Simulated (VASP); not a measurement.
**Shielding tensors and field gradients of RbMgF3**

What are the shielding tensors of RbMgF3? The cell has space group Pm-3m, a computed entry that need not be the common form of this compound. The start is a computed cell from the Materials Project.

Program: VASP 6.6.1. Level of theory: LDA; plane waves and PAW (Rb_sv, Mg, F), in the first sound run; inputs show where later runs differ. Results are calculated unless marked as measured.

## 1. Set-up

The structure is cubic, space group Pm-3m (No. 221). The conventional cell has a = 4.057 Å, b = 4.057 Å, c = 4.057 Å, α = 90.00°, β = 90.00°, γ = 90.00°. Nearest to Rb lie 12 F at 2.87 Å. Nearest to Mg lie 6 F at 2.03 Å. Nearest to F lie 2 Mg at 2.03 Å and 4 Rb at 2.87 Å. Farther neighbours and most contacts between anions are not listed.

## 2. Ground state

A ground-state run shows first whether the cell has a gap, which the next steps need; its size sets how fine their mesh has to be.

INCAR

```
SYSTEM = RbMgF3
PREC = Accurate
ENCUT = 520
EDIFF = 1E-07
NELM = 100
ISMEAR = 0
SIGMA = 0.01
LREAL = .FALSE.
ALGO = Normal
GGA = CA
NBANDS = 22
LORBIT = 11
LWAVE = .FALSE.
LCHARG = .FALSE.
KPAR = 2
```

POSCAR

```
RbMgF3
1.0
    4.0569340000      0.0000000000      0.0000000000
    0.0000000000      4.0569340000      0.0000000000
    0.0000000000      0.0000000000      4.0569340000
Rb Mg F
1 1 3
Direct
    0.0000000000      0.0000000000      0.0000000000
    0.5000000000      0.5000000000      0.5000000000
    0.5000000000      0.5000000000      0.0000000000
    0.5000000000      0.0000000000      0.5000000000
    0.0000000000      0.5000000000      0.5000000000
```

KPOINTS

```
Automatic mesh
0
Gamma
5 5 5
0 0 0
```

PAW data sets: Rb_sv, Mg and F (PBE family, release 64).

Started as:

```
$ mpirun -np 2 vasp_std
```

What it wrote:

```text
[banner, memory and clock lines left out]
running    2 mpi-ranks, on    1 nodes
 distrk:  each k-point on    1 cores,    2 groups
 distr:  one band on    1 cores,    1 groups

 POSCAR found type information on POSCAR RbMgF
 POSCAR found :  3 types and       5 ions
|                                                                             |
|               ----> ADVICE to this user running VASP <----                  |
|                                                                             |
|     You enforced a specific xc type in the INCAR file but a different       |
|     [... a line on the potential file left out ...]
|     I HOPE YOU KNOW WHAT YOU ARE DOING!                                     |
|                                                                             |

 LDA part: xc-table for (Slater(with rela. corr.)+CA(PZ))
 , standard interpolation
 POSCAR, INCAR and KPOINTS ok, starting setup
 FFT: planning ... GRIDC
 FFT: planning ... GRID_SOFT
 FFT: planning ... GRID
 WAVECAR not read
 entering main loop
       N       E                     dE             d eps       ncg     rms          rms(c)
DAV:   1     0.183821884237E+03    0.18382E+03   -0.17822E+04   440   0.140E+03
DAV:   2    -0.189854493754E+02   -0.20281E+03   -0.19631E+03   570   0.307E+02
DAV:   3    -0.285291544481E+02   -0.95437E+01   -0.95099E+01   564   0.645E+01
DAV:   4    -0.287304222409E+02   -0.20127E+00   -0.20114E+00   624   0.834E+00
DAV:   5    -0.287357475879E+02   -0.53253E-02   -0.53253E-02   590   0.841E-01    0.805E+00
DAV:   6    -0.269007822566E+02    0.18350E+01   -0.62061E+00   500   0.220E+01    0.443E+00
DAV:   7    -0.268650608080E+02    0.35721E-01   -0.44201E-01   580   0.414E+00    0.233E+00
DAV:   8    -0.268291791797E+02    0.35882E-01   -0.63551E-02   512   0.235E+00    0.519E-01
DAV:   9    -0.268254965747E+02    0.36826E-02   -0.97477E-03   536   0.743E-01    0.134E-01
DAV:  10    -0.268255979046E+02   -0.10133E-03   -0.82020E-04   556   0.197E-01    0.339E-02
DAV:  11    -0.268255900604E+02    0.78441E-05   -0.24820E-05   548   0.392E-02    0.179E-02
DAV:  12    -0.268255900927E+02   -0.32272E-07   -0.43535E-06   536   0.144E-02    0.306E-03
DAV:  13    -0.268255899335E+02    0.15925E-06   -0.73337E-07   542   0.581E-03    0.100E-03
DAV:  14    -0.268255899217E+02    0.11721E-07   -0.37037E-08   286   0.136E-03
   1 F= -.26825590E+02 E0= -.26825590E+02  d E =-.186325E-25
```

The job ended after 12 s (2 MPI ranks of AMD EPYC 7R43, shared host; peak memory 0.22 GiB; 23 s of CPU time).

The logs omit lines about the potential files and the build; timing stands in the text.

From OUTCAR (step 2):

```text
ion  position               nearest neighbor table
   1  0.000  0.000  0.000-   3 2.87   4 2.87   5 2.87   4 2.87   5 2.87   3 2.87   5 2.87   5 2.87
                             3 2.87   4 2.87   4 2.87   3 2.87   2 3.51   2 3.51   2 3.51   2 3.51
   2  0.500  0.500  0.500-   3 2.03   4 2.03   5 2.03   3 2.03   4 2.03   5 2.03   1 3.51   1 3.51
                             1 3.51   1 3.51   1 3.51   1 3.51   1 3.51   1 3.51
   3  0.500  0.500  0.000-   2 2.03   2 2.03   1 2.87   1 2.87   1 2.87   1 2.87
   4  0.500  0.000  0.500-   2 2.03   2 2.03   1 2.87   1 2.87   1 2.87   1 2.87
   5  0.000  0.500  0.500-   2 2.03   2 2.03   1 2.87   1 2.87   1 2.87   1 2.87

  LATTYP: Found a simple cubic cell.
 ALAT       =     4.0569340000

 Subroutine GETGRP returns: Found 48 space group operations
 (whereof 48 operations were pure point group operations)

The static configuration has the point symmetry O_h .

 Found     10 irreducible k-points:

   k-points           NKPTS =     10   k-points in BZ     NKDIM =     10   number of bands    NBANDS=     22

   dimension x,y,z NGX =    30 NGY =   30 NGZ =   30
   dimension x,y,z NGXF=    60 NGYF=   60 NGZF=   60

   ENCUT  =  520.0 eV  38.22 Ry    6.18 a.u.   7.54  7.54  7.54*2*pi/ulx,y,z

   NELECT =      32.0000    total number of electrons

 k-points in reciprocal lattice and weights: Automatic mesh
   0.00000000  0.00000000  0.00000000       0.008
   0.20000000  0.00000000  0.00000000       0.048
   0.40000000  0.00000000  0.00000000       0.048
   0.20000000  0.20000000  0.00000000       0.096
   0.40000000  0.20000000  0.00000000       0.192
   0.40000000  0.40000000  0.00000000       0.096
   0.20000000  0.20000000  0.20000000       0.064
   0.40000000  0.20000000  0.20000000       0.192
   0.40000000  0.40000000  0.20000000       0.192
   0.40000000  0.40000000  0.40000000       0.064

 average (electrostatic) potential at core
       1 -35.6685       2 -37.9141       3 -77.2362       4 -77.2362       5 -77.2362

 E-fermi :  -1.9126

 k-point     1 :       0.0000    0.0000    0.0000
  band No.  band energies     occupation
    ...
     12      -2.5281      2.00000
     13      -2.5281      2.00000
     14      -2.0885      2.00000
     15      -2.0885      2.00000
     16      -2.0885      2.00000
     17       5.0896      0.00000
     18       7.6046      0.00000
     19       7.6046      0.00000
     20      10.3131      0.00000
     21      10.3131      0.00000
    ...

 k-point     2 :       0.2000    0.0000    0.0000
  band No.  band energies     occupation
    ...
     12      -2.5939      2.00000
     13      -2.5939      2.00000
     14      -2.4772      2.00000
     15      -2.1822      2.00000
     16      -2.1822      2.00000
     17       5.8089      0.00000
     18       7.9892      0.00000
     19       8.1643      0.00000
     20      10.5221      0.00000
     21      10.5221      0.00000
    ...

 k-point     3 :       0.4000    0.0000    0.0000
  band No.  band energies     occupation
    ...
     12      -2.7712      2.00000
     13      -2.6144      2.00000
     14      -2.6144      2.00000
     15      -2.3893      2.00000
     16      -2.3893      2.00000
     17       7.3375      0.00000
     18       8.6475      0.00000
     19       8.6739      0.00000
     20      10.8438      0.00000
     21      10.8438      0.00000
    ...

  Total       -1.8453741     -1.8453741     -1.8453741     -0.0000000      0.0000000     -0.0000000
  in kB      -44.2793428    -44.2793428    -44.2793428     -0.0000000      0.0000000     -0.0000000
  external PRESSURE =     -44.2793428 kB  Pullay stress =       0.0000000 kB

  energy-cutoff  :      520.00
  volume of cell :       66.77
      direct lattice vectors                 reciprocal lattice vectors
     4.056934000  0.000000000  0.000000000     0.246491562  0.000000000  0.000000000
     0.000000000  4.056934000  0.000000000     0.000000000  0.246491562  0.000000000
     0.000000000  0.000000000  4.056934000     0.000000000  0.000000000  0.246491562

 POSITION                                       TOTAL-FORCE (eV/Angst)
 -----------------------------------------------------------------------------------
      0.00000      0.00000      0.00000         0.000000      0.000000      0.000000
      2.02847      2.02847      2.02847         0.000000      0.000000      0.000000
      2.02847      2.02847      0.00000         0.000000      0.000000      0.000000
      2.02847      0.00000      2.02847         0.000000      0.000000      0.000000
      0.00000      2.02847      2.02847         0.000000      0.000000      0.000000
 -----------------------------------------------------------------------------------
    total drift:                                0.000000      0.000000     -0.000000

  FREE ENERGIE OF THE ION-ELECTRON SYSTEM (eV)
  ---------------------------------------------------
  free  energy   TOTEN  =       -26.8255899217 eV

  energy  without entropy=      -26.8255899217  energy(sigma->0) =      -26.82558992

 total charge
# of ion       s       p       d       tot
------------------------------------------
    1        1.936   5.370   0.033   7.338
    2        0.122   0.150   0.072   0.344
    3        1.721   4.371   0.000   6.092
    4        1.721   4.371   0.000   6.092
    5        1.721   4.371   0.000   6.092
--------------------------------------------------
tot          7.220  18.633   0.105  25.958

[... 3 further parts left out ...]
```

The gap is read on the k-mesh alone, so it is an upper bound where the band edges lie off the mesh. The PAW data sets were made with PBE, though LDA sets exist; this is a small mismatch.

A gap read on the k-mesh alone can miss the band edges.

This step gave:

- free energy (TOTEN): -26.83 eV
- Fermi energy: -1.913 eV
- pressure: -4.428 GPa
- gap on the k-mesh: 7.074 eV
- least direct gap on the k-mesh: 7.178 eV

The cell has a gap of 7.07 eV on this mesh and a pressure of -4.4 GPa, which holds the misfit of the given cell and coordinates with this functional, and any error of cutoff, mesh and data sets. Spin-orbit coupling is left out, which can shift or reorder these edges.

(Continued in part 2 of 3.)

[Lines on the potential files, build, host, timing and source positions are cut from VASP's logs without a mark.]

[Logs are printed without paths, hosts, clocks, repeated set-up lines and the standing remarks that a program may print on its own settings, such as how far it seeks lower states.]

[Hosts, paths, dates, database ids (printed as entryN), source tags and the programs' standing remarks are cut or masked in the printed files.]
